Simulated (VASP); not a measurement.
# TaSi2 (P6_422) in VASP: further runs

TaSi2 is run at these levels: PBE; tasks: relaxation of cell and atoms.

Everything below comes from runs of VASP 6.6.1. Logs are shortened: lines on timing, memory, paths and dates and some standing lists are left out, and cuts for length are marked.

### Step 1. The cell of the first run

It takes space group P6_422 (No. 181, hexagonal). Conventional cell: a = 4.784 Å, b = 4.784 Å, c = 6.570 Å, α = 90.00°, β = 90.00°, γ = 120.00°. Within 3.4 Å of Ta (site symmetry 222) lie 10 Si at 2.61 to 2.83 Å and 4 Ta at 3.24 Å. Si (site symmetry 2) has 9 Si at 2.56 to 3.33 Å and 5 Ta at 2.61 to 2.83 Å within 3.4 Å.

### Step 2. Relaxation of cell and atoms, PBE

Contents of INCAR:

```
SYSTEM = TaSi2
PREC = Accurate
ENCUT = 600
EDIFF = 1E-6
ISMEAR = 0
SIGMA = 0.1
LREAL = .FALSE.
LASPH = .TRUE.
NELM = 100
ALGO = Normal
ISIF = 3
LWAVE = .FALSE.
LCHARG = .FALSE.
GGA = PE
IBRION = 2
NSW = 100
EDIFFG = -0.005
```

Contents of KPOINTS:

```
regular mesh
0
G
  9 9 6
  0 0 0
```

Contents of POSCAR:

```
TaSi2
1.0
    4.7839004637      0.0000000000      0.0000000000
   -2.3919502318      4.1429793307      0.0000000000
    0.0000000000      0.0000000000      6.5700000000
Ta Si
3 6
Direct
    0.5000000000      0.0000000000      0.0000000000
    0.5000000000      0.5000000000      0.6666666667
    0.0000000000      0.5000000000      0.3333333333
    0.1589700000      0.3179400000      0.0000000000
    0.8410300000      0.1589700000      0.6666666667
    0.6820600000      0.8410300000      0.3333333333
    0.8410300000      0.6820600000      0.0000000000
    0.1589700000      0.8410300000      0.6666666667
    0.3179400000      0.1589700000      0.3333333333
```

Potentials or basis: VASP PAW PBE potentials, release 64 (Ta_pv, Si).

On the command line:

```sh
cat potpaw_PBE.64/Ta_pv/POTCAR potpaw_PBE.64/Si/POTCAR > POTCAR
mpirun -np 1 vasp_std > vasp.out
```

OUTCAR:

```text
SYSTEM = TaSi2
   PREC = Accurate
   ENCUT = 600
   EDIFF = 1E-6
   ISMEAR = 0
   LREAL = .FALSE.
   LASPH = .TRUE.
   NELM = 100
   ISIF = 3
   GGA = PE
   IBRION = 2
   NSW = 100
   EDIFFG = -0.005

 ion  position               nearest neighbor table
   1  0.500  0.000  0.000-   6 2.61   9 2.61   8 2.61   5 2.61   4 2.73   7 2.73   4 2.73   7 2.73
                             4 2.83   7 2.83   2 3.24   2 3.24   3 3.24   3 3.24
   2  0.500  0.500  0.667-   4 2.61   7 2.61   6 2.61   9 2.61   5 2.73   8 2.73   8 2.73   5 2.73
                             8 2.83   5 2.83   1 3.24   1 3.24   3 3.24   3 3.24
   3  0.000  0.500  0.333-   4 2.61   7 2.61   5 2.61   8 2.61   9 2.73   6 2.73   9 2.73   6 2.73
                             6 2.83   9 2.83   1 3.24   1 3.24   2 3.24   2 3.24
   4  0.159  0.318  0.000-   9 2.56   5 2.56   3 2.61   2 2.61   7 2.63   1 2.73   1 2.73   1 2.83
                             7 2.83   7 2.83
   5  0.841  0.159  0.667-   4 2.56   6 2.56   1 2.61   3 2.61   8 2.63   2 2.73   2 2.73   2 2.83
                             8 2.83   8 2.83
   6  0.682  0.841  0.333-   7 2.56   5 2.56   1 2.61   2 2.61   9 2.63   3 2.73   3 2.73   3 2.83
                             9 2.83   9 2.83
   7  0.841  0.682  0.000-   6 2.56   8 2.56   3 2.61   2 2.61   4 2.63   1 2.73   1 2.73   1 2.83
                             4 2.83   4 2.83
   8  0.159  0.841  0.667-   7 2.56   9 2.56   1 2.61   3 2.61   5 2.63   2 2.73   2 2.73   2 2.83
                             5 2.83   5 2.83
   9  0.318  0.159  0.333-   4 2.56   8 2.56   1 2.61   2 2.61   6 2.63   3 2.73   3 2.73   3 2.83
                             6 2.83   6 2.83

  LATTYP: Found a hexagonal cell.
 ALAT       =     4.7839004637
 C/A-ratio  =     1.3733563334

  Lattice vectors:

 A1 = (   4.7839004637,   0.0000000000,   0.0000000000)
 A2 = (  -2.3919502318,   4.1429793307,   0.0000000000)
 A3 = (   0.0000000000,   0.0000000000,   6.5700000000)

Analysis of symmetry for initial positions (statically):
=====================================================================
 Subroutine PRICEL returns:
 Original cell was already a primitive cell.

 Routine SETGRP: Setting up the symmetry group for a
 hexagonal supercell.

 Subroutine GETGRP returns: Found 12 space group operations
 (whereof  4 operations were pure point group operations)
 out of a pool of 24 trial point group operations.

The static configuration has the point symmetry D_2 .
 The point group associated with its full space group is D_6 .

Analysis of symmetry for dynamics (positions and initial velocities):
=====================================================================
 Subroutine PRICEL returns:
 Original cell was already a primitive cell.

 Routine SETGRP: Setting up the symmetry group for a
 hexagonal supercell.

 Subroutine GETGRP returns: Found 12 space group operations
 (whereof  4 operations were pure point group operations)
 out of a pool of 24 trial point group operations.

The dynamic configuration has the point symmetry D_2 .
 The point group associated with its full space group is D_6 .

 Subroutine INISYM returns: Found 12 space group operations
 (whereof  4 operations are pure point group operations),
 and found     1 'primitive' translations

----------------------------------------------------------------------------------------

                                     Primitive cell

  volume of cell :     130.2148

  direct lattice vectors                    reciprocal lattice vectors
     4.783900464  0.000000000  0.000000000     0.209034450  0.120686096  0.000000000
    -2.391950232  4.142979331  0.000000000     0.000000000  0.241372191  0.000000000
     0.000000000  0.000000000  6.570000000     0.000000000  0.000000000  0.152207002

  length of vectors
     4.783900464  4.783900464  6.570000000     0.241372191  0.241372191  0.152207002

  position of ions in fractional coordinates (direct lattice)
     0.500000000  0.000000000  0.000000000
     0.500000000  0.500000000  0.666666667
     0.000000000  0.500000000  0.333333333
     0.158970000  0.317940000  0.000000000
     0.841030000  0.158970000  0.666666667
     0.682060000  0.841030000  0.333333333
     0.841030000  0.682060000  0.000000000
     0.158970000  0.841030000  0.666666667
     0.317940000  0.158970000  0.333333333

  ion indices of the primitive-cell ions
   primitive index   ion index
                 1           1
                 2           2
                 3           3
                 4           4
                 5           5
                 6           6
                 7           7
                 8           8
                 9           9

----------------------------------------------------------------------------------------

 KPOINTS: regular mesh

Automatic generation of k-mesh.
 Grid dimensions read from file:
 generate k-points for:    9    9    6

 Generating k-lattice:

  Cartesian coordinates                     Fractional coordinates (reciprocal lattice)
     0.023226050  0.013409566  0.000000000     0.111111111  0.000000000  0.000000000
     0.000000000  0.026819132  0.000000000     0.000000000  0.111111111  0.000000000
     0.000000000  0.000000000  0.025367834     0.000000000  0.000000000  0.166666667

  Length of vectors
     0.026819132  0.026819132  0.025367834

  Shift w.r.t. Gamma in fractional coordinates (k-lattice)
     0.000000000  0.000000000  0.000000000

 Subroutine IBZKPT returns following result:
 ===========================================

 Found     48 irreducible k-points:

 Following reciprocal coordinates:
            Coordinates               Weight
  0.000000  0.000000  0.000000      1.000000
  0.111111  0.000000  0.000000      6.000000
  0.222222  0.000000  0.000000      6.000000
  0.333333  0.000000  0.000000      6.000000
  0.444444  0.000000  0.000000      6.000000
  0.111111  0.111111  0.000000      6.000000
[... 16 lines left out ...]
  0.333333  0.222222  0.166667     24.000000
  0.333333  0.333333  0.166667      4.000000
 [... further k-points ...]
   k-points           NKPTS =     48   k-points in BZ     NKDIM =     48   number of bands    NBANDS=     34
   number of dos      NEDOS =    301   number of ions     NIONS =      9
   total plane-waves  NPLWV =  86400
   dimension x,y,z NGX =    40 NGY =   40 NGZ =   54
   dimension x,y,z NGXF=    80 NGYF=   80 NGZF=  108
   ions per type =               3   6
   NGX,Y,Z   is equivalent  to a cutoff of  13.90, 13.90, 13.66 a.u.
   NGXF,Y,Z  is equivalent  to a cutoff of  27.80, 27.80, 27.33 a.u.
 SYSTEM =  TaSi2
   PREC   = accura    normal or accurate (medium, high low for compatibility)
   ISTART =      0    job   : 0-new  1-cont  2-samecut
   ICHARG =      2    charge: 1-file 2-atom 10-const
   ISPIN  =      1    spin polarized calculation?
   LNONCOLLINEAR =      F non collinear calculations
   LSORBIT =      F    spin-orbit coupling
   LASPH  =      T    aspherical Exc in radial PAW
   ENCUT  =  600.0 eV  44.10 Ry    6.64 a.u.   9.55  9.55 13.12*2*pi/ulx,y,z
   NELM   =    100;   NELMIN=  2; NELMDL= -5     # of ELM steps
   EDIFF  = 0.1E-05   stopping-criterion for ELM
   LREAL  =      F    real-space projection
   EDIFFG = -.5E-02   stopping-criterion for IOM
   NSW    =    100    number of steps for IOM
   IBRION =      2    ionic relax: 0-MD 1-quasi-New 2-CG
   NFREE  =      1    steps in history (QN), initial steepest desc. (CG)
   ISIF   =      3    stress and relaxation
   ISYM   =      2    0-nonsym 1-usesym 2-fastsym
   POTIM  = 0.5000    time-step for ionic-motion
   TEBEG  =    0.0;   TEEND  =   0.0 temperature during run
   PSTRESS=    0.0 pullay stress
   NELECT =      57.0000    total number of electrons
   NUPDOWN=      -1.0000    fix difference up-down
   EMIN   =  10.00;   EMAX   =-10.00  energy-range for DOS
   EFERMI =   0.00;   METHOD = LEGACY
   ISMEAR =     0;   SIGMA  =   0.10  broadening in eV -4-tet -1-fermi 0-gaus
   EFERMI_NEDOS =   21; number of points for ismear=-14 and -15
   IALGO  =     38    algorithm
   IMIX   =      4    mixing-type and parameters
     AMIX     =   0.40;   BMIX     =  1.00
     AMIX_MAG =   1.60;   BMIX_MAG =  1.00
  volume/ion in A,a.u.               =      14.47        97.64
  Fermi-wavevector in a.u.,A,eV,Ry     =   1.243025  2.348976 21.022497  1.545110
  Thomas-Fermi vector in A             =   2.377353
   LORBIT       =      0    0 simple, 1 ext, 2 COOP (PROOUT), +10 PAW based schemes
   GGA     = PE    functional components
   LHFCALC =     F    Hartree Fock is set to
   AEXX    =    0.0000 exact exchange contribution
   IVDW    =     0    specifies the selected vdW correction
   LEPSILON=     F    determine dielectric tensor
   LRPA    =     F    only Hartree local field effects (RPA)
 conjugate gradient relaxation of ions
 non-spin polarized calculation
 Gauss-broadening in eV      SIGMA  =   0.10
  energy-cutoff  :      600.00
  volume of cell :      130.21
 maximum number of plane-waves:      4400
 NGX is ok and might be reduce to    40
   NGX = 19   NGY = 19   NGZ = 27

--------------------------------------- Ionic step        1  -------------------------------------------

 number of electron      56.9999997 magnetization

 Free energy of the ion-electron system (eV)
  ---------------------------------------------------
  ext. energy  EPLUGINS =         0.00000000
  ---------------------------------------------------
  free energy    TOTEN  =       -72.24409718 eV

  energy without entropy =      -72.22147860  energy(sigma->0) =      -72.23278789

------------------------ aborting loop because EDIFF is reached ----------------------------------------

  FORCE on cell =-STRESS in cart. coord.  units (eV):
  Direction    XX          YY          ZZ          XY          YZ          ZX
  --------------------------------------------------------------------------------------
  -------------------------------------------------------------------------------------
  Total        2.0073199      2.0073199      2.4189934      0.0000000     -0.0000000      0.0000000
  in kB       24.6982910     24.6982910     29.7635677      0.0000000     -0.0000000      0.0000000
  external PRESSURE =      26.3867166 kB  Pullay stress =       0.0000000 kB
[... 157 lines left out ...]
  energy  without entropy=      -72.2355875161  energy(sigma->0) =      -72.24716843

--------------------------------------- Ionic step        5  -------------------------------------------

 number of electron      56.9999998 magnetization

 Free energy of the ion-electron system (eV)
  ---------------------------------------------------
  ext. energy  EPLUGINS =         0.00000000
  ---------------------------------------------------
  free energy    TOTEN  =       -72.25875086 eV

  energy without entropy =      -72.23558434  energy(sigma->0) =      -72.24716760

 E-fermi :   9.2203     XC(G=0): -12.0123

 val. band max:        9.1980505988   @ k =   0.3333   0.1111   0.5000
 cond. band min:       9.2335620044   @ k =   0.4444   0.1111   0.1667
 fundamental gap:      0.0355114056
 Fermi energy:         9.2203404088

 k-point     1 :       0.0000    0.0000    0.0000
  band No.  band energies     occupation
      1     -25.1945      2.00000
      2     -25.1899      2.00000
      3     -25.1899      2.00000
      4     -25.1239      2.00000
      5     -25.1239      2.00000
      6     -25.0365      2.00000
[... 877 lines left out ...]
     33      11.4782      0.00000
     34      11.5633      0.00000

 [... further k-points ...]
[... 5 lines left out ...]
  --------------------------------------------------------------------------------------
  -------------------------------------------------------------------------------------
  Total       -0.0035209     -0.0035209     -0.0042080     -0.0000000     -0.0000000      0.0000000
  in kB       -0.0427282     -0.0427282     -0.0510662     -0.0000000     -0.0000000      0.0000000
  external PRESSURE =      -0.0455075 kB  Pullay stress =       0.0000000 kB
[... 24 lines left out ...]
  FREE ENERGIE OF THE ION-ELECTRON SYSTEM (eV)
  ---------------------------------------------------
  free  energy   TOTEN  =       -72.2587508630 eV

  energy  without entropy=      -72.2355843398  energy(sigma->0) =      -72.24716760

 reached required accuracy - stopping structural energy minimisation
```

Run time: 20 min. Hardware: 1 thread of AMD EPYC 7R43 (Zen 3), shared host; peak memory 0.39 GiB.

What came out:

```yaml
Free_energy: -72.2588 eV
Relaxed_volume: 14.67 Å³/atom
Relaxed_cell: a = 4.806 Å, b = 4.806 Å, c = 6.600 Å, α = 90.00°, β = 90.00°, γ = 120.00°
Space_group_after_relaxing_to_0.05_Å: P6_422 (No. 181)
Energy_gained_by_relaxing: 1.6 meV/atom
Ionic_steps: 5
Pressure_after_relaxing: 0.0 GPa
Largest_force_after_relaxing: 0.005 eV/Å
```

Forces on the atoms (eV/Å):
```
Ta   0.000  0.000  0.000
Ta   0.000  0.000  0.000
Ta   0.000  0.000  0.000
Si   0.000 -0.005  0.000
Si   0.004 -0.002  0.000
Si   0.004  0.002  0.000
Si   0.000  0.005  0.000
Si  -0.004  0.002  0.000
Si  -0.004 -0.002  0.000
```

The path:
```csv
step,energy change (eV),largest force (eV/Å),pressure (GPa),volume (Å³)
1,0.0000,0.0114,2.64,130.21
2,0.0185,0.0084,-3.69,134.76
3,-0.0146,0.0036,0.01,132.00
4,-0.0147,0.0050,-0.01,132.03
5,-0.0147,0.0047,0.00,132.02
```

Final structure:
```yaml
crystal:
  lattice:
    - [4.80610, 0.00000, 0.00000]
    - [-2.40305, 4.16220, 0.00000]
    - [0.00000, 0.00000, 6.59994]
  atoms:
    - { symbol: Ta, position: [0.50000, 0.00000, 0.00000] }
    - { symbol: Ta, position: [0.50000, 0.50000, 0.66667] }
    - { symbol: Ta, position: [0.00000, 0.50000, 0.33333] }
    - { symbol: Si, position: [0.15893, 0.31786, 0.00000] }
    - { symbol: Si, position: [0.84107, 0.15893, 0.66667] }
    - { symbol: Si, position: [0.68214, 0.84107, 0.33333] }
    - { symbol: Si, position: [0.84107, 0.68214, 0.00000] }
    - { symbol: Si, position: [0.15893, 0.84107, 0.66667] }
    - { symbol: Si, position: [0.31786, 0.15893, 0.33333] }
```

Caveat: spin-orbit coupling is left out, which moves the levels of the heavy elements. PBE usually gives volumes a little too large and moduli too small.

### Step 3. Relaxation of cell and atoms, PBE, target pressure 20 GPa, at which the enthalpy is minimised

This run uses another cell than the first one, of 13.37 Å³/atom, 0.924 times its volume.

Contents of INCAR:

```
SYSTEM = TaSi2
  PREC = Accurate
  ENCUT = 600
  EDIFF = 1E-6
  ISMEAR = 0
  SIGMA = 0.1
  LREAL = .False.
  LASPH = .True.
  NELM = 100
  ALGO = Normal
  ISIF = 3
  LWAVE = .False.
  LCHARG = .False.
  GGA = PE
  IBRION = 2
  NSW = 70
  EDIFFG = -0.008
  PSTRESS = 200.0
```

Contents of KPOINTS:

```
regular mesh
0
Gamma
  9 9 6
  0 0 0
```

Contents of POSCAR:

```
TaSi2
1.0
    4.6518087472      0.0000000000      0.0000000000
   -2.3259043736      4.0285845487      0.0000000000
    0.0000000000      0.0000000000      6.4229930170
Ta Si
3 6
Direct
    0.5000000000      0.0000000000      0.0000000000
    0.5000000000      0.5000000000      0.6666666667
    0.0000000000      0.5000000000      0.3333333333
    0.1590491752      0.3180983505      0.0000000000
    0.8409508248      0.1590491752      0.6666666667
    0.6819016495      0.8409508248      0.3333333333
    0.8409508248      0.6819016495      0.0000000000
    0.1590491752      0.8409508248      0.6666666667
    0.3180983505      0.1590491752      0.3333333333
```

Potentials or basis: VASP PAW PBE potentials, release 64 (Ta_pv, Si).

On the command line:

```sh
cat potpaw_PBE.64/Ta_pv/POTCAR potpaw_PBE.64/Si/POTCAR > POTCAR
mpirun -np 1 vasp_std > vasp.out
```

Wall time 14 min (1 thread of Intel Xeon Platinum 8488C (Sapphire Rapids), shared host); peak memory 0.41 GiB.

The run converged. Its results:

```
Free energy                                            : -71.6050 eV
Relaxed volume                                         : 13.41 Å³/atom
Relaxed cell                                           : a = 4.650 Å, b = 4.650 Å, c = 6.446 Å, α = 90.00°, β = 90.00°, γ = 120.00°
Space group after relaxing (to 0.05 Å)                 : P6_422 (No. 181)
Energy change on relaxing (the enthalpy is what falls) : -4.6 meV/atom
Ionic steps                                            : 7
Pressure after relaxing                                : 20.0 GPa
Largest force after relaxing                           : 0.004 eV/Å
```

Forces in eV/Å, atoms in the order of the input:
```
Ta   0.000  0.000  0.000
Ta   0.000  0.000  0.000
Ta   0.000  0.000  0.000
Si   0.000  0.004  0.000
Si  -0.003  0.002  0.000
Si  -0.003 -0.002  0.000
Si   0.000 -0.004  0.000
Si   0.003 -0.002  0.000
Si   0.003  0.002  0.000
```

The path:
```csv
step,energy change (eV),largest force (eV/Å),pressure (GPa),volume (Å³)
1,0.0000,0.0008,20.80,120.37
2,-0.1415,0.0280,18.07,121.53
3,-0.0556,0.0099,19.78,120.80
4,-0.0300,0.0128,20.18,120.59
5,-0.0403,0.0115,20.01,120.67
6,-0.0400,0.0117,20.02,120.67
7,-0.0418,0.0039,19.99,120.68
```

Final structure:
```
CELL_PARAMETERS angstrom
4.64969 0.00000 0.00000
-2.32484 4.02675 0.00000
0.00000 0.00000 6.44572
ATOMIC_POSITIONS crystal
Ta 0.50000 0.00000 0.00000
Ta 0.50000 0.50000 0.66667
Ta 0.00000 0.50000 0.33333
Si 0.15914 0.31828 0.00000
Si 0.84086 0.15914 0.66667
Si 0.68172 0.84086 0.33333
Si 0.84086 0.68172 0.00000
Si 0.15914 0.84086 0.66667
Si 0.31828 0.15914 0.33333
```

Levels at points of the mesh, in eV from the Fermi level:
```tsv
k point	band 25	band 26	band 27	band 28	band 29	band 30	band 31	band 32	band 33	band 34
(0.00, 0.00, 0.00)	-2.57	-2.43	-2.33	-2.33	-1.45	0.70	3.20	3.20	3.89	3.92
(0.00, 0.00, 0.50)	-2.47	-1.93	-1.76	-1.76	1.13	1.13	3.01	3.01	3.58	3.67
```

Caveat: the cell is relaxed towards a set pressure, so the enthalpy falls and the energy may rise; spin-orbit coupling is left out, which moves the levels of the heavy elements.
